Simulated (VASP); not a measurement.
A run of VASP 6.6.1:

File INCAR:

```
SYSTEM = CuTe
ALGO = Normal
EDIFF = 1E-6
ENCUT = 520
ISIF = 2
ISMEAR = 0
ISPIN = 2
LASPH = .True.
LCHARG = .True.
LDAU = .True.
LDAUJ = 0 0
LDAUL = 2 -1
LDAUPRINT = 1
LDAUTYPE = 2
LDAUU = 7 0
LELF = .True.
LMAXMIX = 4
LMIXTAU = .True.
LORBIT = 11
LREAL = .False.
LVHAR = .True.
LWAVE = .False.
MAGMOM = -0.39 0.18 0 0
METAGGA = R2SCAN
NBANDS = 29
NELM = 60
PREC = Accurate
SIGMA = 0.05
```

KPOINTS

```
k-points
0
Gamma
  6 5 3
  0 0 0
```

Contents of POSCAR:

```
CuTe
1.0
    3.0999997600      0.0000000000      0.0000000000
    0.0000000000      4.0199996900      0.0000000000
    0.0000000000      0.0000000000      6.8599994700
Cu Te
2 2
Direct
    0.0000000000      0.5000000000      0.4490000000
    0.5000000000      0.0000000000      0.5510000000
    0.0000000000      0.0000000000      0.2230000000
    0.5000000000      0.5000000000      0.7770000000
```

Potentials or basis: VASP PAW PBE potentials, release 64 (Cu, Te).

Launch:

```bash
$ cat potpaw_PBE.64/Cu/POTCAR potpaw_PBE.64/Te/POTCAR > POTCAR
$ mpirun -np 1 vasp_std > vasp.out
```

Hardware: 1 thread of Intel(R) Xeon(R) 6975P-C (Granite Rapids), on a shared host.

Q: Estimate the wall time of this run.

A: Wall time 2.9 min on 1 thread of Intel(R) Xeon(R) 6975P-C (Granite Rapids), on a shared host, peak memory 0.29 GiB. Counts: scf iterations 18, k points 24.
